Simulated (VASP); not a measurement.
# BaMg2Sb2 (P-3m1) in VASP: further runs

BaMg2Sb2 is run at these levels: r2SCAN; tasks: single point.

All numbers are computed with VASP 6.6.1; they aren't measurements. Logs are shortened: lines on timing, memory, paths and dates and some standing lists are left out, and cuts for length are marked.

## Step 1: The cell of the first run

It takes space group P-3m1 (No. 164, trigonal). The conventional cell has a = 4.646 Å, b = 4.646 Å, c = 7.924 Å, α = 90.00°, β = 90.00°, γ = 120.00°. Ba (site symmetry -3m) has 6 Sb at 3.41 Å and 6 Mg at 4.01 Å and 6 Ba at 4.65 Å within 4.7 Å. Within 3.7 Å of Mg (site symmetry 3m) lie 4 Sb at 2.82 to 2.83 Å and 3 Mg at 3.32 Å. Sb (site symmetry 3m) has 4 Mg at 2.82 to 2.83 Å and 3 Ba at 3.41 Å within 3.7 Å.

## Step 2: Single point, r2SCAN (29.63 Å³/atom)

POSCAR

```
BaMg2Sb2
1.0
    4.6462148775      0.0000000000      0.0000000000
   -2.3231074388      4.0237401154      0.0000000000
    0.0000000000      0.0000000000      7.9244117664
Ba Mg Sb
1 2 2
Direct
    0.0000000000      0.0000000000      0.0000000000
    0.3333333333      0.6666666667      0.6238316829
    0.6666666667      0.3333333333      0.3761683171
    0.3333333333      0.6666666667      0.2662878509
    0.6666666667      0.3333333333      0.7337121491
```

INCAR.step1

```
SYSTEM = BaMg2Sb2
PREC     = Accurate       ! precision mode
ENCUT    = 920            ! plane-wave cutoff, eV
ISMEAR   = 0              ! smearing method
SIGMA    = 0.02           ! smearing width, eV
LREAL    = .False.        ! projectors in reciprocal space
LASPH    = .True.         ! aspherical terms in the spheres
NELM     = 120            ! most SCF steps
NBANDS   = 38             ! bands
GGA      = PE             ! functional
ALGO     = Normal         ! electronic algorithm
EDIFF    = 1E-5           ! SCF threshold, eV
LWAVE    = .True.         ! write WAVECAR
LCHARG   = .False.        ! write CHGCAR
GGA_COMPAT= .False.
```

INCAR.step2

```
SYSTEM = BaMg2Sb2
PREC     = Accurate       ! precision mode
ENCUT    = 920            ! plane-wave cutoff, eV
EDIFF    = 1E-6           ! SCF threshold, eV
ISMEAR   = 0              ! smearing method
SIGMA    = 0.02           ! smearing width, eV
LREAL    = .False.        ! projectors in reciprocal space
LASPH    = .True.         ! aspherical terms in the spheres
NELM     = 120            ! most SCF steps
ALGO     = Normal         ! electronic algorithm
ISIF     = 2              ! what is computed and relaxed
LWAVE    = .False.        ! write WAVECAR
LCHARG   = .False.        ! write CHGCAR
METAGGA  = R2SCAN         ! meta-GGA
LMIXTAU  = .True.       
NBANDS   = 38             ! bands
ISTART   = 1            
GGA_COMPAT= .False.
```

KPOINTS

```
regular mesh
0
Gamma
  6 6 4
  0 0 0
```

Potentials or basis: VASP PAW PBE potentials, release 64 (Ba_sv, Mg_sv, Sb_d_GW).

On the command line:

```
$ cat potpaw_PBE.64/Ba_sv/POTCAR potpaw_PBE.64/Mg_sv/POTCAR potpaw_PBE.64/Sb_d_GW/POTCAR > POTCAR
$ cp INCAR.step1 INCAR
$ mpirun -np 1 vasp_std > vasp.out
$ cp INCAR.step2 INCAR
$ mpirun -np 1 vasp_std > vasp.out
```

OUTCAR:

```text
SYSTEM = BaMg2Sb2
   PREC = Accurate
   ENCUT = 920
   EDIFF = 1E-6
   ISMEAR = 0
   LREAL = .False.
   LASPH = .True.
   NELM = 120
   ISIF = 2
   METAGGA = R2SCAN
   ISTART = 1

 ion  position               nearest neighbor table
   1  0.000  0.000  0.000-   4 3.41   5 3.41   5 3.41   4 3.41   5 3.41   4 3.41
   2  0.333  0.667  0.624-   5 2.82   5 2.82   5 2.82   4 2.83
   3  0.667  0.333  0.376-   4 2.82   4 2.82   4 2.82   5 2.83
   4  0.333  0.667  0.266-   3 2.82   3 2.82   3 2.82   2 2.83   1 3.41   1 3.41   1 3.41
   5  0.667  0.333  0.734-   2 2.82   2 2.82   2 2.82   3 2.83   1 3.41   1 3.41   1 3.41

  LATTYP: Found a hexagonal cell.
 ALAT       =     4.6462148775
 C/A-ratio  =     1.7055629099

  Lattice vectors:

 A1 = (   4.6462148775,   0.0000000000,   0.0000000000)
 A2 = (  -2.3231074388,   4.0237401154,   0.0000000000)
 A3 = (   0.0000000000,   0.0000000000,   7.9244117664)

Analysis of symmetry for initial positions (statically):
=====================================================================
 Subroutine PRICEL returns:
 Original cell was already a primitive cell.

 Routine SETGRP: Setting up the symmetry group for a
 hexagonal supercell.

 Subroutine GETGRP returns: Found 12 space group operations
 (whereof 12 operations were pure point group operations)
 out of a pool of 24 trial point group operations.

The static configuration has the point symmetry D_3d.

Analysis of symmetry for dynamics (positions and initial velocities):
=====================================================================
 Subroutine PRICEL returns:
 Original cell was already a primitive cell.

 Routine SETGRP: Setting up the symmetry group for a
 hexagonal supercell.

 Subroutine GETGRP returns: Found 12 space group operations
 (whereof 12 operations were pure point group operations)
 out of a pool of 24 trial point group operations.

The dynamic configuration has the point symmetry D_3d.

 Subroutine INISYM returns: Found 12 space group operations
 (whereof 12 operations are pure point group operations),
 and found     1 'primitive' translations

----------------------------------------------------------------------------------------

                                     Primitive cell

  volume of cell :     148.1482

  direct lattice vectors                    reciprocal lattice vectors
     4.646214878  0.000000000  0.000000000     0.215228961  0.124262498  0.000000000
    -2.323107439  4.023740115  0.000000000     0.000000000  0.248524997  0.000000000
     0.000000000  0.000000000  7.924411766     0.000000000  0.000000000  0.126192332

  length of vectors
     4.646214878  4.646214878  7.924411766     0.248524997  0.248524997  0.126192332

  position of ions in fractional coordinates (direct lattice)
     0.000000000  0.000000000  0.000000000
     0.333333333  0.666666667  0.623831683
     0.666666667  0.333333333  0.376168317
     0.333333333  0.666666667  0.266287851
     0.666666667  0.333333333  0.733712149

  ion indices of the primitive-cell ions
   primitive index   ion index
                 1           1
                 2           2
                 3           3
                 4           4
                 5           5

----------------------------------------------------------------------------------------

 KPOINTS: regular mesh

Automatic generation of k-mesh.
 Grid dimensions read from file:
 generate k-points for:    6    6    4

 Generating k-lattice:

  Cartesian coordinates                     Fractional coordinates (reciprocal lattice)
     0.035871493  0.020710416  0.000000000     0.166666667  0.000000000  0.000000000
     0.000000000  0.041420833  0.000000000     0.000000000  0.166666667  0.000000000
     0.000000000  0.000000000  0.031548083     0.000000000  0.000000000  0.250000000

  Length of vectors
     0.041420833  0.041420833  0.031548083

  Shift w.r.t. Gamma in fractional coordinates (k-lattice)
     0.000000000  0.000000000  0.000000000

 Subroutine IBZKPT returns following result:
 ===========================================

 Found     24 irreducible k-points:

 Following reciprocal coordinates:
            Coordinates               Weight
  0.000000  0.000000  0.000000      1.000000
  0.166667 -0.000000  0.000000      6.000000
  0.333333 -0.000000  0.000000      6.000000
  0.500000  0.000000  0.000000      3.000000
  0.166667  0.166667  0.000000      6.000000
  0.333333  0.166667  0.000000     12.000000
[... 16 lines left out ...]
  0.333333  0.166667  0.500000     12.000000
  0.333333  0.333333  0.500000      2.000000
   k-points           NKPTS =     24   k-points in BZ     NKDIM =     24   number of bands    NBANDS=     38
   number of dos      NEDOS =    301   number of ions     NIONS =      5
   total plane-waves  NPLWV = 184320
   dimension x,y,z NGX =    48 NGY =   48 NGZ =   80
   dimension x,y,z NGXF=    96 NGYF=   96 NGZF=  160
   ions per type =               1   2   2
   NGX,Y,Z   is equivalent  to a cutoff of  17.17, 17.17, 16.78 a.u.
   NGXF,Y,Z  is equivalent  to a cutoff of  34.35, 34.35, 33.57 a.u.
 SYSTEM =  BaMg2Sb2
   PREC   = accura    normal or accurate (medium, high low for compatibility)
   ISTART =      1    job   : 0-new  1-cont  2-samecut
   ICHARG =      0    charge: 1-file 2-atom 10-const
   ISPIN  =      1    spin polarized calculation?
   LNONCOLLINEAR =      F non collinear calculations
   LSORBIT =      F    spin-orbit coupling
   LASPH  =      T    aspherical Exc in radial PAW
   ENCUT  =  920.0 eV  67.62 Ry    8.22 a.u.  11.49 11.49 19.60*2*pi/ulx,y,z
   NELM   =    120;   NELMIN=  2; NELMDL=  0     # of ELM steps
   EDIFF  = 0.1E-05   stopping-criterion for ELM
   LREAL  =      F    real-space projection
   EDIFFG = 0.1E-04   stopping-criterion for IOM
   NSW    =      0    number of steps for IOM
   IBRION =     -1    ionic relax: 0-MD 1-quasi-New 2-CG
   NFREE  =      0    steps in history (QN), initial steepest desc. (CG)
   ISIF   =      2    stress and relaxation
   ISYM   =      2    0-nonsym 1-usesym 2-fastsym
   POTIM  = 0.5000    time-step for ionic-motion
   TEBEG  =    0.0;   TEEND  =   0.0 temperature during run
   PSTRESS=    0.0 pullay stress
   NELECT =      60.0000    total number of electrons
   NUPDOWN=      -1.0000    fix difference up-down
   EMIN   =  10.00;   EMAX   =-10.00  energy-range for DOS
   EFERMI =   0.00;   METHOD = LEGACY
   ISMEAR =     0;   SIGMA  =   0.02  broadening in eV -4-tet -1-fermi 0-gaus
   EFERMI_NEDOS =   21; number of points for ismear=-14 and -15
   IALGO  =     38    algorithm
   IMIX   =      4    mixing-type and parameters
     AMIX     =   0.40;   BMIX     =  1.00
     AMIX_MAG =   1.60;   BMIX_MAG =  1.00
  volume/ion in A,a.u.               =      29.63       199.95
  Fermi-wavevector in a.u.,A,eV,Ry     =   1.211230  2.288892 19.960798  1.467077
  Thomas-Fermi vector in A             =   2.346752
   LORBIT       =      0    0 simple, 1 ext, 2 COOP (PROOUT), +10 PAW based schemes
   METAGGA = R2SCAN    functional components
   LHFCALC =     F    Hartree Fock is set to
   AEXX    =    0.0000 exact exchange contribution
   IVDW    =     0    specifies the selected vdW correction
   LEPSILON=     F    determine dielectric tensor
   LRPA    =     F    only Hartree local field effects (RPA)
 non-spin polarized calculation
 Gauss-broadening in eV      SIGMA  =   0.02
  energy-cutoff  :      920.00
  volume of cell :      148.15
 maximum number of plane-waves:      9472
 NGX is ok and might be reduce to    48
   NGX = 23   NGY = 23   NGZ = 39

 number of electron      59.9999999 magnetization

 Free energy of the ion-electron system (eV)
  ---------------------------------------------------
  ext. energy  EPLUGINS =         0.00000000
  ---------------------------------------------------
  free energy    TOTEN  =       -90.80544098 eV

  energy without entropy =      -90.80544098  energy(sigma->0) =      -90.80544098

 E-fermi :   3.2714     XC(G=0):  -9.6129

 val. band max:        2.9619016744   @ k =   0.0000   0.0000   0.0000
 cond. band min:       4.0290898512   @ k =   0.5000   0.0000   0.0000
 fundamental gap:      1.0671881768
 Fermi energy:         3.2713612469

 k-point     1 :       0.0000    0.0000    0.0000
  band No.  band energies     occupation
      1     -75.6880      2.00000
      2     -75.6873      2.00000
      3     -40.8008      2.00000
      4     -40.7975      2.00000
      5     -40.7975      2.00000
      6     -40.7960      2.00000
[... 30 lines left out ...]
     37       6.3968      0.00000
     38       7.4701      0.00000

 k-point     2 :       0.1667   -0.0000    0.0000
  band No.  band energies     occupation
      1     -75.6880      2.00000
      2     -75.6873      2.00000
      3     -40.8008      2.00000
      4     -40.7984      2.00000
      5     -40.7976      2.00000
      6     -40.7952      2.00000
[... 30 lines left out ...]
     37       7.2642      0.00000
     38       7.9207      0.00000

 k-point     3 :       0.3333   -0.0000    0.0000
  band No.  band energies     occupation
      1     -75.6879      2.00000
      2     -75.6875      2.00000
      3     -40.8007      2.00000
      4     -40.7995      2.00000
      5     -40.7979      2.00000
      6     -40.7944      2.00000
[... 30 lines left out ...]
     37       8.0491      0.00000
     38       9.0262      0.00000

 k-point     4 :       0.5000    0.0000    0.0000
  band No.  band energies     occupation
      1     -75.6878      2.00000
      2     -75.6875      2.00000
      3     -40.8006      2.00000
      4     -40.8001      2.00000
      5     -40.7980      2.00000
      6     -40.7941      2.00000
[... 30 lines left out ...]
     37       8.4164      0.00000
     38       8.6406      0.00000
[... 703 lines left out ...]
      4     -40.7992      2.00000
      5     -40.7979      2.00000
      6     -40.7945      2.00000
[... 30 lines left out ...]
     37       7.9682      0.00000
     38       8.2610      0.00000

 k-point    23 :       0.3333    0.1667    0.5000
  band No.  band energies     occupation
      1     -75.6878      2.00000
      2     -75.6875      2.00000
      3     -40.8006      2.00000
      4     -40.8000      2.00000
      5     -40.7981      2.00000
      6     -40.7939      2.00000
[... 30 lines left out ...]
     37       8.4916      0.00000
     38       8.7806      0.00000

 k-point    24 :       0.3333    0.3333    0.5000
  band No.  band energies     occupation
      1     -75.6877      2.00000
      2     -75.6877      2.00000
      3     -40.8004      2.00000
      4     -40.8004      2.00000
      5     -40.7983      2.00000
      6     -40.7934      2.00000
[... 30 lines left out ...]
     37       9.0361      0.00000
     38       9.0361      0.00000

------------------------ aborting loop because EDIFF is reached ----------------------------------------

  FORCE on cell =-STRESS in cart. coord.  units (eV):
  Direction    XX          YY          ZZ          XY          YZ          ZX
  --------------------------------------------------------------------------------------
  -------------------------------------------------------------------------------------
  Total        4.4703234      4.4703234      4.5159725     -0.0000000     -0.0000000      0.0000000
  in kB       48.3451911     48.3451911     48.8388717     -0.0000000     -0.0000000      0.0000000
  external PRESSURE =      48.5097513 kB  Pullay stress =       0.0000000 kB

 VOLUME and BASIS-vectors are now :
 -----------------------------------------------------------------------------
  energy-cutoff  :      920.00
  volume of cell :      148.15
      direct lattice vectors                 reciprocal lattice vectors
     4.646214878  0.000000000  0.000000000     0.215228961  0.124262498  0.000000000
    -2.323107439  4.023740115  0.000000000     0.000000000  0.248524997  0.000000000
     0.000000000  0.000000000  7.924411766     0.000000000  0.000000000  0.126192332

 POSITION                                       TOTAL-FORCE (eV/Angst)
 -----------------------------------------------------------------------------------
      0.00000      0.00000      0.00000         0.000000      0.000000      0.000000
     -0.00000      2.68249      4.94350        -0.000000      0.000000      0.023222
      2.32311      1.34125      2.98091         0.000000     -0.000000     -0.023222
     -0.00000      2.68249      2.11017        -0.000000     -0.000000      0.044333
      2.32311      1.34125      5.81424         0.000000      0.000000     -0.044333
 -----------------------------------------------------------------------------------
    total drift:                               -0.000000      0.000000     -0.000000

  FREE ENERGIE OF THE ION-ELECTRON SYSTEM (eV)
  ---------------------------------------------------
  free  energy   TOTEN  =       -90.8054409789 eV

  energy  without entropy=      -90.8054409789  energy(sigma->0) =      -90.80544098
```

It took 19 min on 1 thread of Intel Xeon Platinum 8488C (Sapphire Rapids), shared host; peak memory 0.72 GiB.

What came out:

| Property | Result |
| --- | --- |
| Free energy | -90.8054 eV |
| Pressure | 4.9 GPa |
| Largest force | 0.044 eV/Å |
| Band gap on the k mesh | 1.07 eV (least direct gap 1.84 eV) |

Forces in eV/Å, atoms in the order of the input:
```
Ba   0.000  0.000  0.000
Mg   0.000  0.000  0.023
Mg   0.000  0.000 -0.023
Sb   0.000  0.000  0.044
Sb   0.000  0.000 -0.044
```

Caveat: the cell stands under pressure; the PAW data sets were made with another functional, which shifts forces and pressure a little; spin-orbit coupling is left out, which moves the levels of the heavy elements. A k mesh can miss the band edges.

(Part 1 of 2 ends here.)
